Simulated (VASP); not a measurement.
# PbCClO2 (C2/m) in VASP: notebook

PbCClO2 is run at these levels: r2SCAN; tasks: single point.

Everything below comes from runs of VASP 6.6.1. Logs are shortened: lines on timing, memory, paths and dates and some standing lists are left out, and cuts for length are marked.

## 1. The cell of the first run

Symmetry: C2/m, No. 12, monoclinic system. The conventional cell has a = 6.016 Å, b = 5.946 Å, c = 9.540 Å, α = 90.00°, β = 95.23°, γ = 90.00°. Within 1.7 Å of C (site symmetry 2) lie 2 O at 1.28 Å and 1 C at 1.58 Å. Cl (site symmetry m) has 5 Pb at 3.08 to 3.25 Å and 4 O at 3.26 to 3.39 Å and 8 Cl at 3.71 to 4.23 Å and 2 C at 3.85 Å within 4.3 Å. Within 1.7 Å of O (site symmetry 1) lie 1 C at 1.28 Å. Within 3.4 Å of Pb (site symmetry m) lie 4 O at 2.54 to 2.74 Å and 5 Cl at 3.08 to 3.25 Å and 2 C at 3.33 Å.

## 2. Single point, r2SCAN

Input file POSCAR:

```
PbCClO2
1.0
    3.0081280000      2.9728370000      0.0000000000
    3.0081280000     -2.9728370000      0.0000000000
    0.8699780000      0.0000000000     -9.5006340000
C Cl O Pb
2 2 4 2
Direct
    0.6330000000      0.3670000000      0.5000000000
    0.3670000000      0.6330000000      0.5000000000
    0.2730000000      0.2730000000      0.8811000000
    0.7270000000      0.7270000000      0.1189000000
    0.7880000000      0.3280000000      0.6109000000
    0.6720000000      0.2120000000      0.3891000000
    0.2120000000      0.6720000000      0.3891000000
    0.3280000000      0.7880000000      0.6109000000
    0.7732000000      0.7732000000      0.7770000000
    0.2268000000      0.2268000000      0.2230000000
```

Input file INCAR.step1:

```
SYSTEM = PbCClO2
PREC = Accurate
ENCUT = 520
ISMEAR = -1
SIGMA = 0.1
LREAL = .FALSE.
LASPH = .TRUE.
NELM = 100
NBANDS = 48
GGA = PE
ALGO = Normal
EDIFF = 1E-4
LWAVE = .TRUE.
LCHARG = .FALSE.
```

Input file INCAR.step2:

```
SYSTEM = PbCClO2
PREC = Accurate
ENCUT = 520
EDIFF = 1E-6
ISMEAR = -1
SIGMA = 0.1
LREAL = .FALSE.
LASPH = .TRUE.
NELM = 100
ALGO = Normal
ISIF = 2
LWAVE = .FALSE.
LCHARG = .TRUE.
METAGGA = R2SCAN
LMIXTAU = .TRUE.
LELF = .TRUE.
LVHAR = .TRUE.
NBANDS = 48
ISTART = 1
```

Input file KPOINTS:

```
regular mesh
0
G
  4 4 2
  0 0 0
```

Potentials or basis: VASP PAW PBE potentials, release 64 (C, Cl, O, Pb_d).

Started as:

```
$ cat potpaw_PBE.64/C/POTCAR potpaw_PBE.64/Cl/POTCAR potpaw_PBE.64/O/POTCAR potpaw_PBE.64/Pb_d/POTCAR > POTCAR
$ cp INCAR.step1 INCAR
$ mpirun -np 1 vasp_std > vasp.out
$ cp INCAR.step2 INCAR
$ mpirun -np 1 vasp_std > vasp.out
```

OUTCAR:

```text
SYSTEM = PbCClO2
   PREC = Accurate
   ENCUT = 520
   EDIFF = 1E-6
   ISMEAR = -1
   LREAL = .FALSE.
   LASPH = .TRUE.
   NELM = 100
   ISIF = 2
   METAGGA = R2SCAN
   ISTART = 1

 ion  position               nearest neighbor table
   1  0.633  0.367  0.500-   5 1.28   6 1.28   2 1.58
   2  0.367  0.633  0.500-   7 1.28   8 1.28   1 1.58
   3  0.273  0.273  0.881-   9 3.08   9 3.13   9 3.13  10 3.25   9 3.25
   4  0.727  0.727  0.119-  10 3.08  10 3.13  10 3.13   9 3.25  10 3.25
   5  0.788  0.328  0.611-   1 1.28   9 2.54   9 2.74
   6  0.672  0.212  0.389-   1 1.28  10 2.54  10 2.74
   7  0.212  0.672  0.389-   2 1.28  10 2.54  10 2.74
   8  0.328  0.788  0.611-   2 1.28   9 2.54   9 2.74
   9  0.773  0.773  0.777-   5 2.54   8 2.54   8 2.74   5 2.74   3 3.08   3 3.13   3 3.13   4 3.25
                             3 3.25
  10  0.227  0.227  0.223-   6 2.54   7 2.54   7 2.74   6 2.74   4 3.08   4 3.13   4 3.13   3 3.25
                             4 3.25

  LATTYP: Found a base centered monoclinic cell.
 ALAT       =     6.0162560000
 B/A-ratio  =     0.9882681189
 C/A-ratio  =     1.5857674636
 COS(beta)  =    -0.0911890014

  Lattice vectors:

 A1 = (  -3.0081280000,  -2.9728370000,   0.0000000000)
 A2 = (  -3.0081280000,   2.9728370000,   0.0000000000)
 A3 = (   0.8699780000,   0.0000000000,  -9.5006340000)

Analysis of symmetry for initial positions (statically):
=====================================================================
 Subroutine PRICEL returns:
 Original cell was already a primitive cell.

 Routine SETGRP: Setting up the symmetry group for a
 base centered monoclinic supercell.

 Subroutine GETGRP returns: Found  4 space group operations
 (whereof  4 operations were pure point group operations)
 out of a pool of  4 trial point group operations.

The static configuration has the point symmetry C_2h.

Analysis of symmetry for dynamics (positions and initial velocities):
=====================================================================
 Subroutine PRICEL returns:
 Original cell was already a primitive cell.

 Routine SETGRP: Setting up the symmetry group for a
 base centered monoclinic supercell.

 Subroutine GETGRP returns: Found  4 space group operations
 (whereof  4 operations were pure point group operations)
 out of a pool of  4 trial point group operations.

The dynamic configuration has the point symmetry C_2h.

 Subroutine INISYM returns: Found  4 space group operations
 (whereof  4 operations are pure point group operations),
 and found     1 'primitive' translations

----------------------------------------------------------------------------------------

                                     Primitive cell

  volume of cell :     169.9221

  direct lattice vectors                    reciprocal lattice vectors
     3.008128000  2.972837000  0.000000000     0.166216331  0.168189511  0.015220516
     3.008128000 -2.972837000  0.000000000     0.166216331 -0.168189511  0.015220516
     0.869978000  0.000000000 -9.500634000     0.000000000  0.000000000 -0.105256133

  length of vectors
     4.229254532  4.229254532  9.540383018     0.236954098  0.236954098  0.105256133

  position of ions in fractional coordinates (direct lattice)
     0.633000000  0.367000000  0.500000000
     0.367000000  0.633000000  0.500000000
     0.273000000  0.273000000  0.881100000
     0.727000000  0.727000000  0.118900000
     0.788000000  0.328000000  0.610900000
     0.672000000  0.212000000  0.389100000
     0.212000000  0.672000000  0.389100000
     0.328000000  0.788000000  0.610900000
     0.773200000  0.773200000  0.777000000
     0.226800000  0.226800000  0.223000000

  ion indices of the primitive-cell ions
   primitive index   ion index
                 1           1
                 2           2
                 3           3
                 4           4
                 5           5
                 6           6
                 7           7
                 8           8
                 9           9
                10          10

----------------------------------------------------------------------------------------

 KPOINTS: regular mesh

Automatic generation of k-mesh.
 Grid dimensions read from file:
 generate k-points for:    4    4    2

 Generating k-lattice:

  Cartesian coordinates                     Fractional coordinates (reciprocal lattice)
     0.041554083  0.042047378  0.003805129     0.250000000  0.000000000  0.000000000
     0.041554083 -0.042047378  0.003805129     0.000000000  0.250000000  0.000000000
     0.000000000  0.000000000 -0.052628067     0.000000000  0.000000000  0.500000000

  Length of vectors
     0.059238524  0.059238524  0.052628067

  Shift w.r.t. Gamma in fractional coordinates (k-lattice)
     0.000000000  0.000000000  0.000000000

 Subroutine IBZKPT returns following result:
 ===========================================

 Found     14 irreducible k-points:

 Following reciprocal coordinates:
[... 59 lines left out ...]
   LHFCALC =     F    Hartree Fock is set to
   AEXX    =    0.0000 exact exchange contribution
   IVDW    =     0    specifies the selected vdW correction
   LEPSILON=     F    determine dielectric tensor
   LRPA    =     F    only Hartree local field effects (RPA)
 non-spin polarized calculation
  energy-cutoff  :      520.00
  volume of cell :      169.92
 maximum number of plane-waves:      4598
   NGX = 15   NGY = 15   NGZ = 35

 number of electron      73.9999996 magnetization

 Free energy of the ion-electron system (eV)
  ---------------------------------------------------
  ext. energy  EPLUGINS =         0.00000000
  ---------------------------------------------------
  free energy    TOTEN  =      -181.43753001 eV

  energy without entropy =     -181.43752981  energy(sigma->0) =     -181.43752991

 E-fermi :   3.5795     XC(G=0): -10.0344

 val. band max:        1.9709475834   @ k =   0.5000   0.0000   0.0000
 cond. band min:       5.1372941932   @ k =   0.0000   0.0000   0.5000
 fundamental gap:      3.1663466098
 Fermi energy:         3.5795084499

 k-point     1 :       0.0000    0.0000    0.0000
  band No.  band energies     occupation
      1     -20.7282      2.00000
      2     -19.5875      2.00000
      3     -18.3668      2.00000
      4     -17.7099      2.00000
      5     -13.9244      2.00000
      6     -13.9235      2.00000
[... 40 lines left out ...]
     47      11.6194      0.00000
     48      11.9417      0.00000

 k-point     2 :       0.2500    0.0000    0.0000
  band No.  band energies     occupation
      1     -20.6478      2.00000
      2     -19.6747      2.00000
      3     -18.3336      2.00000
      4     -17.7418      2.00000
      5     -13.9240      2.00000
      6     -13.9152      2.00000
[... 40 lines left out ...]
     47      11.9852      0.00000
     48      12.7797      0.00000

 k-point     3 :       0.5000    0.0000    0.0000
  band No.  band energies     occupation
      1     -20.5495      2.00000
      2     -19.7804      2.00000
      3     -18.2961      2.00000
      4     -17.7779      2.00000
      5     -13.9265      2.00000
      6     -13.9140      2.00000
[... 40 lines left out ...]
     47      12.3181      0.00000
     48      12.9014      0.00000

 k-point     4 :       0.2500    0.2500    0.0000
  band No.  band energies     occupation
      1     -20.5781      2.00000
      2     -19.7419      2.00000
      3     -18.3242      2.00000
      4     -17.7452      2.00000
      5     -13.9333      2.00000
      6     -13.9160      2.00000
[... 448 lines left out ...]
     47      11.9354      0.00000
     48      12.5509      0.00000

 k-point    13 :      -0.2500    0.2500    0.5000
  band No.  band energies     occupation
      1     -20.5743      2.00000
      2     -19.7442      2.00000
      3     -18.3031      2.00000
      4     -17.7781      2.00000
      5     -13.9179      2.00000
      6     -13.9172      2.00000
[... 40 lines left out ...]
     47      12.2587      0.00000
     48      12.8617      0.00000

 k-point    14 :       0.5000    0.5000    0.5000
  band No.  band energies     occupation
      1     -20.4172      2.00000
      2     -19.8857      2.00000
      3     -18.2889      2.00000
      4     -17.7864      2.00000
      5     -13.9738      2.00000
      6     -13.9694      2.00000
[... 40 lines left out ...]
     47      11.9869      0.00000
     48      12.6324      0.00000

------------------------ aborting loop because EDIFF is reached ----------------------------------------

  FORCE on cell =-STRESS in cart. coord.  units (eV):
  Direction    XX          YY          ZZ          XY          YZ          ZX
  --------------------------------------------------------------------------------------
  -------------------------------------------------------------------------------------
  Total       -2.5252825     -3.3836091     -6.5339592      0.0000000      0.0000000      2.2054334
  in kB      -23.8106119    -31.9036797    -61.6079856      0.0000000      0.0000000     20.7947898
  external PRESSURE =     -39.1074257 kB  Pullay stress =       0.0000000 kB

 VOLUME and BASIS-vectors are now :
 -----------------------------------------------------------------------------
  energy-cutoff  :      520.00
  volume of cell :      169.92
      direct lattice vectors                 reciprocal lattice vectors
     3.008128000  2.972837000  0.000000000     0.166216331  0.168189511  0.015220516
     3.008128000 -2.972837000  0.000000000     0.166216331 -0.168189511  0.015220516
     0.869978000  0.000000000 -9.500634000     0.000000000  0.000000000 -0.105256133

 POSITION                                       TOTAL-FORCE (eV/Angst)
 -----------------------------------------------------------------------------------
      3.44312      0.79077     -4.75032        -0.000000      0.188159      0.000000
      3.44312     -0.79077     -4.75032        -0.000000     -0.188159      0.000000
      2.40898      0.00000     -8.37101         0.004545     -0.000000     -0.074847
      4.47726      0.00000     -1.12963        -0.004545     -0.000000      0.074847
      3.88854      1.36751     -5.80394        -0.487692     -0.450318      1.174395
      2.99769      1.36751     -3.69670         0.487692     -0.450318     -1.174395
      2.99769     -1.36751     -3.69670         0.487692      0.450318     -1.174395
      3.88854     -1.36751     -5.80394        -0.487692      0.450318      1.174395
      5.32774      0.00000     -7.38199        -0.055341     -0.000000      0.117750
      1.55849      0.00000     -2.11864         0.055341     -0.000000     -0.117750
 -----------------------------------------------------------------------------------
    total drift:                               -0.000000      0.000000     -0.000000

  FREE ENERGIE OF THE ION-ELECTRON SYSTEM (eV)
  ---------------------------------------------------
  free  energy   TOTEN  =      -181.4375300094 eV

  energy  without entropy=     -181.4375298113  energy(sigma->0) =     -181.43752991
```

Wall time 11 min (1 thread of Intel Xeon 8259CL, shared host); peak memory 0.34 GiB.

What came out:

```
Free energy            : -181.4375 eV
Pressure               : -3.9 GPa
Largest force          : 1.349 eV/Å
Band gap on the k mesh : 3.17 eV (least direct gap 3.39 eV)
```

Forces on the atoms (eV/Å):
```
C    0.000  0.188  0.000
C    0.000 -0.188  0.000
Cl   0.005  0.000 -0.075
Cl  -0.005  0.000  0.075
O   -0.488 -0.450  1.174
O    0.488 -0.450 -1.174
O    0.488  0.450 -1.174
O   -0.488  0.450  1.174
Pb  -0.055  0.000  0.118
Pb   0.055  0.000 -0.118
```

Stress tensor (GPa, compression positive):
```
-2.38  0.00  2.08
 0.00 -3.19  0.00
 2.08  0.00 -6.16
```

Caveat: the cell stands under tension; the PAW data sets were made with another functional, which shifts forces and pressure a little; spin-orbit coupling is left out, which moves the levels of the heavy elements.

## 3. Single point, r2SCAN

POSCAR is that of step 2.

Changes to INCAR.step1 since step 2:

```diff
@@ -3,3 +3,3 @@
 ENCUT = 520
-ISMEAR = -1
+ISMEAR = -5
 SIGMA = 0.1
```

Input file INCAR.step2:

```
SYSTEM = PbCClO2
PREC = Accurate
ENCUT = 520
EDIFF = 1E-7
ISMEAR = -5
SIGMA = 0.1
LREAL = .FALSE.
LASPH = .TRUE.
NELM = 100
ALGO = Normal
ISIF = 2
LWAVE = .FALSE.
LCHARG = .FALSE.
METAGGA = R2SCAN
LMIXTAU = .TRUE.
NBANDS = 48
ISTART = 1
```

Input file KPOINTS:

```
Automatic mesh
0
G
  4 4 2
  0 0 0
```

Potentials or basis: VASP PAW PBE potentials, release 64 (C, Cl, O, Pb_d).

Started as:

```
$ cat potpaw_PBE.64/C/POTCAR potpaw_PBE.64/Cl/POTCAR potpaw_PBE.64/O/POTCAR potpaw_PBE.64/Pb_d/POTCAR > POTCAR
$ cp INCAR.step1 INCAR
$ mpirun -np 1 vasp_std > vasp.out
$ cp INCAR.step2 INCAR
$ mpirun -np 1 vasp_std > vasp.out
```

Run time: 9.6 min. Hardware: 1 thread of Intel Xeon 8259CL, shared host; peak memory 0.35 GiB.

It converged, with:

* Free energy: -181.4375 eV
* Pressure: -3.9 GPa
* Largest force: 1.349 eV/Å
* Band gap on the k mesh: 3.17 eV (least direct gap 3.39 eV)

Forces on the atoms (eV/Å):
```
C    0.000  0.188  0.000
C    0.000 -0.188  0.000
Cl   0.005  0.000 -0.075
Cl  -0.005  0.000  0.075
O   -0.488 -0.450  1.174
O    0.488 -0.450 -1.174
O    0.488  0.450 -1.174
O   -0.488  0.450  1.174
Pb  -0.055  0.000  0.117
Pb   0.055  0.000 -0.117
```

Stress tensor (GPa, compression positive):
```
-2.38  0.00  2.08
 0.00 -3.19  0.00
 2.08  0.00 -6.16
```

Levels at points of the mesh, in eV from the valence-band top:
| k point | band 33 | band 34 | band 35 | band 36 | band 37 | band 38 | band 39 | band 40 | band 41 | band 42 |
| --- | --- | --- | --- | --- | --- | --- | --- | --- | --- | --- |
| (0.00, 0.00, 0.00) | -1.06 | -1.04 | -0.95 | -0.77 | -0.43 | 3.17 | 4.79 | 4.79 | 6.26 | 6.58 |
| (0.50, 0.00, 0.00) | -1.12 | -1.07 | -0.55 | -0.27 | 0.00 | 3.40 | 4.35 | 4.68 | 5.45 | 5.56 |
| (0.50, 0.50, 0.00) | -1.53 | -1.31 | -1.05 | -0.51 | -0.15 | 3.77 | 5.88 | 6.05 | 6.06 | 6.17 |
| (0.00, 0.00, 0.50) | -1.28 | -1.11 | -0.77 | -0.76 | -0.44 | 3.17 | 4.48 | 5.01 | 6.03 | 6.71 |
| (0.50, 0.00, 0.50) | -1.02 | -0.92 | -0.65 | -0.24 | -0.04 | 3.35 | 4.39 | 4.58 | 5.29 | 5.65 |
| (0.50, 0.50, 0.50) | -1.24 | -0.74 | -0.70 | -0.64 | -0.58 | 3.63 | 5.71 | 5.82 | 6.25 | 6.29 |

Caveat: the cell stands under tension; the PAW data sets were made with another functional, which shifts forces and pressure a little; spin-orbit coupling is left out, which moves the levels of the heavy elements. A k mesh can miss the band edges.

## 4. Single point, r2SCAN

POSCAR is that of step 3.

Input file INCAR.step1:

```
ALGO     = Normal         # electronic algorithm
EDIFF    = 1E-4           # SCF threshold, eV
ENCUT    = 520            # plane-wave cutoff, eV
GGA      = PE             # functional
ISMEAR   = -1             # smearing method
ISYM     = 0            
LASPH    = True           # aspherical terms in the spheres
LCHARG   = False          # write CHGCAR
LREAL    = False          # projectors in reciprocal space
LWAVE    = True           # write WAVECAR
NBANDS   = 48             # bands
NELM     = 100            # most SCF steps
PREC     = Accurate       # precision mode
SIGMA    = 0.1            # smearing width, eV
```

Input file INCAR.step2:

```
ALGO     = Normal         # electronic algorithm
EDIFF    = 1E-6           # SCF threshold, eV
ENCUT    = 520            # plane-wave cutoff, eV
ISIF     = 2              # what is computed and relaxed
ISMEAR   = -1             # smearing method
ISTART   = 1            
ISYM     = 0            
LASPH    = True           # aspherical terms in the spheres
LCHARG   = True           # write CHGCAR
LELF     = True           # ELF
LMIXTAU  = True         
LREAL    = False          # projectors in reciprocal space
LVHAR    = True         
LWAVE    = False          # write WAVECAR
METAGGA  = R2SCAN         # meta-GGA
NBANDS   = 48             # bands
NELM     = 100            # most SCF steps
PREC     = Accurate       # precision mode
SIGMA    = 0.1            # smearing width, eV
```

Input file KPOINTS:

```
k-points
0
Gamma
  4 4 2
```

Started as:

```
$ cat potpaw_PBE.64/C/POTCAR potpaw_PBE.64/Cl/POTCAR potpaw_PBE.64/O/POTCAR potpaw_PBE.64/Pb_d/POTCAR > POTCAR
$ cp INCAR.step1 INCAR
$ mpirun -np 1 vasp_std > vasp.out
$ cp INCAR.step2 INCAR
$ mpirun -np 1 vasp_std > vasp.out
```

Wall time 14 min (1 thread of Intel Xeon 8259CL, shared host); peak memory 0.37 GiB.

It converged, with:

```
Free energy            : -181.4375 eV
Pressure               : -3.9 GPa
Largest force          : 1.349 eV/Å
Band gap on the k mesh : 3.17 eV (least direct gap 3.39 eV)
```

Forces in eV/Å, atoms in the order of the input:
```
C    0.000  0.188  0.000
C    0.000 -0.188  0.000
Cl   0.005  0.000 -0.075
Cl  -0.005  0.000  0.075
O   -0.488 -0.450  1.174
O    0.488 -0.450 -1.174
O    0.488  0.450 -1.174
O   -0.488  0.450  1.174
Pb  -0.055  0.000  0.118
Pb   0.055  0.000 -0.118
```

Stress tensor (GPa, compression positive):
```
-2.38  0.00  2.08
 0.00 -3.19  0.00
 2.08  0.00 -6.16
```

Levels at points of the mesh, in eV from the valence-band top:
| k point | band 33 | band 34 | band 35 | band 36 | band 37 | band 38 | band 39 | band 40 | band 41 | band 42 |
| --- | --- | --- | --- | --- | --- | --- | --- | --- | --- | --- |
| (0.00, 0.00, 0.00) | -1.06 | -1.04 | -0.95 | -0.77 | -0.43 | 3.17 | 4.79 | 4.79 | 6.26 | 6.58 |
| (0.50, 0.00, 0.00) | -1.12 | -1.07 | -0.55 | -0.27 | 0.00 | 3.40 | 4.35 | 4.68 | 5.45 | 5.56 |
| (0.00, 0.50, 0.00) | -1.12 | -1.07 | -0.55 | -0.27 | 0.00 | 3.40 | 4.35 | 4.68 | 5.45 | 5.56 |
| (0.50, 0.50, 0.00) | -1.53 | -1.31 | -1.05 | -0.51 | -0.15 | 3.77 | 5.88 | 6.05 | 6.06 | 6.17 |
| (0.00, 0.00, 0.50) | -1.28 | -1.11 | -0.77 | -0.76 | -0.44 | 3.17 | 4.48 | 5.01 | 6.03 | 6.71 |
| (0.50, 0.00, 0.50) | -1.02 | -0.92 | -0.65 | -0.24 | -0.04 | 3.35 | 4.39 | 4.58 | 5.29 | 5.65 |
| (0.00, 0.50, 0.50) | -1.02 | -0.92 | -0.65 | -0.24 | -0.04 | 3.35 | 4.39 | 4.58 | 5.29 | 5.65 |
| (0.50, 0.50, 0.50) | -1.24 | -0.74 | -0.70 | -0.64 | -0.58 | 3.63 | 5.71 | 5.82 | 6.25 | 6.29 |

Caveat: the cell stands under tension; the PAW data sets were made with another functional, which shifts forces and pressure a little; spin-orbit coupling is left out, which moves the levels of the heavy elements.
